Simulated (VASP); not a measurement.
The system is ScBPt3.

```xyz
5
Lattice="4.2622 0.0000 0.0000 0.0000 4.2622 0.0000 0.0000 0.0000 4.2622" Properties=species:S:1:pos:R:3 pbc="T T T"
Sc    0.0000    0.0000    0.0000
B     2.1311    2.1311    2.1311
Pt    0.0000    2.1311    2.1311
Pt    2.1311    2.1311    0.0000
Pt    2.1311    0.0000    2.1311
```

```yaml
Program: VASP 6.6.1
Task: relaxation of cell and atoms
Functional: LDA
Potentials_or_basis: VASP PAW LDA potentials, release 64 (Sc_sv, B, Pt)
Cutoff: 600 eV
k_mesh: 6 × 6 × 6
Occupations: fermi-dirac, width 0.1 eV
Spin: no spin polarisation
```

At the start: pressure -10.9 GPa; volume 15.49 Å³/atom.

Task: How do energy, volume and symmetry change on relaxing?

Result: Over 4 steps the energy falls by 30.8 meV/atom and the volume is 14.63 Å³/atom (-5.5 %); space group Pm-3m (No. 221, to 0.1 Å) before and after.

The path:
```csv
step,energy change (eV),largest force (eV/Å),pressure (GPa),volume (Å³)
1,0.0000,0.0000,-10.90,77.43
2,0.3890,0.0000,27.56,66.21
3,-0.1536,0.0000,-0.39,73.27
4,-0.1538,0.0000,-0.04,73.16
```

Final structure:
```
Sc B Pt
1.0
     4.18239    0.00000    0.00000
     0.00000    4.18239    0.00000
     0.00000    0.00000    4.18239
Sc B Pt
1 1 3
Direct
  0.00000 0.00000 0.00000
  0.50000 0.50000 0.50000
  0.00000 0.50000 0.50000
  0.50000 0.50000 0.00000
  0.50000 0.00000 0.50000
```

Caveat: the highest band is partly filled, so the run has too few bands.

Time and hardware: the LDA cell relaxation behind this (5 atoms in its input) took 55 s of wall time on one MPI rank of Intel Xeon 6975P-C (Granite Rapids). Launch command: `mpirun -np 1 vasp_std > vasp.out`. The host was shared with other jobs.
